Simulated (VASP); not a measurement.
# Cu3Pd (P4/mmm) in VASP: a series of runs

Aim: see how the results for Cu3Pd move with the level of theory and the settings. Levels: PBEsol, BLYP. Tasks: single point.

Program: VASP 6.6.1. These are calculated values, not measurements. Logs are shortened: lines on timing, memory, paths and dates and some standing lists are left out, and cuts for length are marked.

## Step 1: The cell of the first run

Symmetry: P4/mmm, No. 123, tetragonal system. Conventional cell: a = 3.697 Å, b = 3.697 Å, c = 3.659 Å, α = 90.00°, β = 90.00°, γ = 90.00°. Cu (site symmetry mmm) has 8 Cu at 2.60 to 2.61 Å and 4 Pd at 2.60 Å within 3.4 Å. Within 3.4 Å of Cu (site symmetry 4/mmm) lie 8 Cu at 2.60 Å and 4 Pd at 2.61 Å. Pd (site symmetry 4/mmm) has 12 Cu at 2.60 to 2.61 Å within 3.4 Å.

## Step 2: Single point, PBEsol

The input, INCAR:

```
PREC     = Accurate       # precision mode
ENCUT    = 600            # plane-wave cutoff, eV
EDIFF    = 1E-6           # SCF threshold, eV
ISMEAR   = -1             # smearing method
SIGMA    = 0.1            # smearing width, eV
LREAL    = F              # projectors in reciprocal space
LASPH    = T              # aspherical terms in the spheres
NELM     = 120            # most SCF steps
ALGO     = Normal         # electronic algorithm
ISIF     = 2              # what is computed and relaxed
LWAVE    = F              # write WAVECAR
LCHARG   = F              # write CHGCAR
GGA      = PS             # functional
NBANDS   = 30             # bands
GGA_COMPAT= F
```

The input, KPOINTS:

```
Automatic mesh
0
Gamma
  6 6 6
```

The input, POSCAR:

```
Cu3Pd
1.0
    3.6970000000      0.0000000000      0.0000000000
    0.0000000000      3.6970000000      0.0000000000
    0.0000000000      0.0000000000      3.6590000000
Cu Pd
3 1
Direct
    0.0000000000      0.5000000000      0.5000000000
    0.5000000000      0.0000000000      0.5000000000
    0.5000000000      0.5000000000      0.0000000000
    0.0000000000      0.0000000000      0.0000000000
```

Potentials or basis: VASP PAW PBE potentials, release 64 (Cu, Pd).

The run is started by

```console
$ cat potpaw_PBE.64/Cu/POTCAR potpaw_PBE.64/Pd/POTCAR > POTCAR
$ mpirun -np 1 vasp_std > vasp.out
```

OUTCAR:

```text
PREC = Accurate
   ENCUT = 600
   EDIFF = 1E-6
   ISMEAR = -1
   LREAL = F
   LASPH = T
   NELM = 120
   ISIF = 2
   GGA = PS

 ion  position               nearest neighbor table
   1  0.000  0.500  0.500-   3 2.60   4 2.60   3 2.60   4 2.60   4 2.60   4 2.60   3 2.60   3 2.60
                             2 2.61   2 2.61   2 2.61   2 2.61
   2  0.500  0.000  0.500-   3 2.60   4 2.60   3 2.60   4 2.60   3 2.60   3 2.60   4 2.60   4 2.60
                             1 2.61   1 2.61   1 2.61   1 2.61
   3  0.500  0.500  0.000-   1 2.60   2 2.60   1 2.60   2 2.60   2 2.60   2 2.60   1 2.60   1 2.60
                             4 2.61   4 2.61   4 2.61   4 2.61
   4  0.000  0.000  0.000-   1 2.60   2 2.60   1 2.60   2 2.60   1 2.60   1 2.60   2 2.60   2 2.60
                             3 2.61   3 2.61   3 2.61   3 2.61

  LATTYP: Found a simple tetragonal cell.
 ALAT       =     3.6970000000
 C/A-ratio  =     0.9897213957

  Lattice vectors:

 A1 = (   3.6970000000,   0.0000000000,   0.0000000000)
 A2 = (   0.0000000000,   3.6970000000,   0.0000000000)
 A3 = (   0.0000000000,   0.0000000000,   3.6590000000)

Analysis of symmetry for initial positions (statically):
=====================================================================
 Subroutine PRICEL returns:
 Original cell was already a primitive cell.

 Routine SETGRP: Setting up the symmetry group for a
 simple tetragonal supercell.

 Subroutine GETGRP returns: Found 16 space group operations
 (whereof 16 operations were pure point group operations)
 out of a pool of 16 trial point group operations.

The static configuration has the point symmetry D_4h.

Analysis of symmetry for dynamics (positions and initial velocities):
=====================================================================
 Subroutine PRICEL returns:
 Original cell was already a primitive cell.

 Routine SETGRP: Setting up the symmetry group for a
 simple tetragonal supercell.

 Subroutine GETGRP returns: Found 16 space group operations
 (whereof 16 operations were pure point group operations)
 out of a pool of 16 trial point group operations.

The dynamic configuration has the point symmetry D_4h.

 Subroutine INISYM returns: Found 16 space group operations
 (whereof 16 operations are pure point group operations),
 and found     1 'primitive' translations

----------------------------------------------------------------------------------------

                                     Primitive cell

  volume of cell :      50.0105

  direct lattice vectors                    reciprocal lattice vectors
     3.697000000  0.000000000  0.000000000     0.270489586  0.000000000  0.000000000
     0.000000000  3.697000000  0.000000000     0.000000000  0.270489586  0.000000000
     0.000000000  0.000000000  3.659000000     0.000000000  0.000000000  0.273298715

  length of vectors
     3.697000000  3.697000000  3.659000000     0.270489586  0.270489586  0.273298715

  position of ions in fractional coordinates (direct lattice)
     0.000000000  0.500000000  0.500000000
     0.500000000  0.000000000  0.500000000
     0.500000000  0.500000000  0.000000000
     0.000000000  0.000000000  0.000000000

  ion indices of the primitive-cell ions
   primitive index   ion index
                 1           1
                 2           2
                 3           3
                 4           4

----------------------------------------------------------------------------------------

 KPOINTS: Automatic mesh

Automatic generation of k-mesh.
 Grid dimensions read from file:
 generate k-points for:    6    6    6

 Generating k-lattice:

  Cartesian coordinates                     Fractional coordinates (reciprocal lattice)
     0.045081598  0.000000000  0.000000000     0.166666667  0.000000000  0.000000000
     0.000000000  0.045081598  0.000000000     0.000000000  0.166666667  0.000000000
     0.000000000  0.000000000  0.045549786     0.000000000  0.000000000  0.166666667

  Length of vectors
     0.045081598  0.045081598  0.045549786

  Shift w.r.t. Gamma in fractional coordinates (k-lattice)
     0.000000000  0.000000000  0.000000000

 Subroutine IBZKPT returns following result:
 ===========================================

 Found     40 irreducible k-points:

 Following reciprocal coordinates:
            Coordinates               Weight
  0.000000  0.000000  0.000000      1.000000
  0.166667  0.000000  0.000000      4.000000
  0.333333  0.000000  0.000000      4.000000
  0.500000  0.000000  0.000000      2.000000
  0.166667  0.166667  0.000000      4.000000
  0.333333  0.166667  0.000000      8.000000
[... 16 lines left out ...]
  0.333333  0.000000  0.333333      8.000000
  0.500000  0.000000  0.333333      4.000000
 [... further k-points ...]
   k-points           NKPTS =     40   k-points in BZ     NKDIM =     40   number of bands    NBANDS=     30
   number of dos      NEDOS =    301   number of ions     NIONS =      4
   total plane-waves  NPLWV =  27000
   dimension x,y,z NGX =    30 NGY =   30 NGZ =   30
   dimension x,y,z NGXF=    60 NGYF=   60 NGZF=   60
   ions per type =               3   1
   NGX,Y,Z   is equivalent  to a cutoff of  13.49, 13.49, 13.63 a.u.
   NGXF,Y,Z  is equivalent  to a cutoff of  26.98, 26.98, 27.26 a.u.
 SYSTEM =  unknown system
   PREC   = accura    normal or accurate (medium, high low for compatibility)
   ISTART =      0    job   : 0-new  1-cont  2-samecut
   ICHARG =      2    charge: 1-file 2-atom 10-const
   ISPIN  =      1    spin polarized calculation?
   LNONCOLLINEAR =      F non collinear calculations
   LSORBIT =      F    spin-orbit coupling
   LASPH  =      T    aspherical Exc in radial PAW
   ENCUT  =  600.0 eV  44.10 Ry    6.64 a.u.   7.38  7.38  7.31*2*pi/ulx,y,z
   NELM   =    120;   NELMIN=  2; NELMDL= -5     # of ELM steps
   EDIFF  = 0.1E-05   stopping-criterion for ELM
   LREAL  =      F    real-space projection
   EDIFFG = 0.1E-04   stopping-criterion for IOM
   NSW    =      0    number of steps for IOM
   IBRION =     -1    ionic relax: 0-MD 1-quasi-New 2-CG
   NFREE  =      0    steps in history (QN), initial steepest desc. (CG)
   ISIF   =      2    stress and relaxation
   ISYM   =      2    0-nonsym 1-usesym 2-fastsym
   POTIM  = 0.5000    time-step for ionic-motion
   TEBEG  =    0.0;   TEEND  =   0.0 temperature during run
   PSTRESS=    0.0 pullay stress
   NELECT =      43.0000    total number of electrons
   NUPDOWN=      -1.0000    fix difference up-down
   EMIN   =  10.00;   EMAX   =-10.00  energy-range for DOS
   EFERMI =   0.00;   METHOD = LEGACY
   ISMEAR =    -1;   SIGMA  =   0.10  broadening in eV -4-tet -1-fermi 0-gaus
   EFERMI_NEDOS =   21; number of points for ismear=-14 and -15
   IALGO  =     38    algorithm
   IMIX   =      4    mixing-type and parameters
     AMIX     =   0.40;   BMIX     =  1.00
     AMIX_MAG =   1.60;   BMIX_MAG =  1.00
  volume/ion in A,a.u.               =      12.50        84.37
  Fermi-wavevector in a.u.,A,eV,Ry     =   1.556720  2.941775 32.972054  2.423378
  Thomas-Fermi vector in A             =   2.660475
   LORBIT       =      0    0 simple, 1 ext, 2 COOP (PROOUT), +10 PAW based schemes
   GGA     = PS    functional components
   LHFCALC =     F    Hartree Fock is set to
   AEXX    =    0.0000 exact exchange contribution
   IVDW    =     0    specifies the selected vdW correction
   LEPSILON=     F    determine dielectric tensor
   LRPA    =     F    only Hartree local field effects (RPA)
 non-spin polarized calculation
  energy-cutoff  :      600.00
  volume of cell :       50.01
 maximum number of plane-waves:      1703
 NGX is ok and might be reduce to    30
   NGX = 15   NGY = 15   NGZ = 15

 number of electron      43.0000026 magnetization

 Free energy of the ion-electron system (eV)
  ---------------------------------------------------
  ext. energy  EPLUGINS =         0.00000000
  ---------------------------------------------------
  free energy    TOTEN  =       -19.30199152 eV

  energy without entropy =      -19.25724312  energy(sigma->0) =      -19.27961732

 E-fermi :   7.9125     XC(G=0): -13.0529

 val. band max:        7.9121917066   @ k =   0.5000   0.3333   0.5000
 cond. band min:       7.9208531137   @ k =   0.5000   0.3333   0.5000
 fundamental gap:      0.0086614071
 Fermi energy:         7.9125035182

 k-point     1 :       0.0000    0.0000    0.0000
  band No.  band energies     occupation
      1      -0.7119      2.00000
      2       2.8004      2.00000
      3       2.8053      2.00000
      4       3.5377      2.00000
      5       3.5429      2.00000
      6       3.5429      2.00000
[... 22 lines left out ...]
     29      20.0433      0.00000
     30      20.1522      0.00000

 k-point     2 :       0.1667    0.0000    0.0000
  band No.  band energies     occupation
      1      -0.3779      2.00000
      2       2.9194      2.00000
      3       2.9593      2.00000
      4       3.6379      2.00000
      5       3.6520      2.00000
      6       3.6617      2.00000
[... 22 lines left out ...]
     29      19.4293      0.00000
     30      19.6099      0.00000

 k-point     3 :       0.3333    0.0000    0.0000
  band No.  band energies     occupation
      1       0.5747      2.00000
      2       2.8932      2.00000
      3       3.3248      2.00000
      4       3.8887      2.00000
      5       3.9895      2.00000
      6       4.0119      2.00000
[... 22 lines left out ...]
     29      18.5552      0.00000
     30      19.2668      0.00000

 k-point     4 :       0.5000    0.0000    0.0000
  band No.  band energies     occupation
      1       1.9088      2.00000
      2       1.9281      2.00000
      3       3.5515      2.00000
      4       4.0990      2.00000
      5       4.3196      2.00000
      6       4.3754      2.00000
[... 616 lines left out ...]
     29      19.0023      0.00000
     30      21.3863      0.00000

 k-point    23 :       0.3333    0.0000    0.3333
  band No.  band energies     occupation
      1       1.7019      2.00000
      2       3.4492      2.00000
      3       3.7387      2.00000
      4       4.1119      2.00000
      5       4.1322      2.00000
      6       4.3066      2.00000
[... 22 lines left out ...]
     29      19.2165      0.00000
     30      20.5247      0.00000

 k-point    24 :       0.5000    0.0000    0.3333
  band No.  band energies     occupation
      1       2.5831      2.00000
      2       3.0093      2.00000
      3       3.9848      2.00000
      4       4.1397      2.00000
      5       4.2975      2.00000
      6       4.3849      2.00000
[... 22 lines left out ...]
     29      20.3235      0.00000
     30      20.7942      0.00000

 [... further k-points ...]

------------------------ aborting loop because EDIFF is reached ----------------------------------------

  FORCE on cell =-STRESS in cart. coord.  units (eV):
  Direction    XX          YY          ZZ          XY          YZ          ZX
  --------------------------------------------------------------------------------------
  -------------------------------------------------------------------------------------
  Total       -1.2291261     -1.2291261     -1.0186421      0.0000000      0.0000000      0.0000000
  in kB      -39.3772785    -39.3772785    -32.6340443      0.0000000      0.0000000      0.0000000
  external PRESSURE =     -37.1295338 kB  Pullay stress =       0.0000000 kB

 VOLUME and BASIS-vectors are now :
 -----------------------------------------------------------------------------
  energy-cutoff  :      600.00
  volume of cell :       50.01
      direct lattice vectors                 reciprocal lattice vectors
     3.697000000  0.000000000  0.000000000     0.270489586  0.000000000  0.000000000
     0.000000000  3.697000000  0.000000000     0.000000000  0.270489586  0.000000000
     0.000000000  0.000000000  3.659000000     0.000000000  0.000000000  0.273298715

 POSITION                                       TOTAL-FORCE (eV/Angst)
 -----------------------------------------------------------------------------------
      0.00000      1.84850      1.82950         0.000000      0.000000      0.000000
      1.84850      0.00000      1.82950         0.000000      0.000000      0.000000
      1.84850      1.84850      0.00000         0.000000      0.000000      0.000000
      0.00000      0.00000      0.00000         0.000000      0.000000      0.000000
 -----------------------------------------------------------------------------------
    total drift:                                0.000000      0.000000     -0.000000

  FREE ENERGIE OF THE ION-ELECTRON SYSTEM (eV)
  ---------------------------------------------------
  free  energy   TOTEN  =       -19.3019915183 eV

  energy  without entropy=      -19.2572431217  energy(sigma->0) =      -19.27961732
```

It took 73 s on 1 thread of Intel Xeon 8481C, shared host; peak memory 0.21 GiB.

What came out:

```yaml
Free_energy: -19.3020 eV
Pressure: -3.7 GPa
Band_gap_on_the_k_mesh: zero (an odd number of electrons rules out a gap without spin polarisation)
```

Stress tensor (GPa, compression positive):
```
-3.94  0.00  0.00
 0.00 -3.94  0.00
 0.00  0.00 -3.26
```

Caveat: the cell stands under tension; the PAW data sets were made with another functional, which shifts forces and pressure a little.

(Continued in part 2 of 2.)

The gap in the log of VASP goes by the Fermi energy; the results here count the filled bands.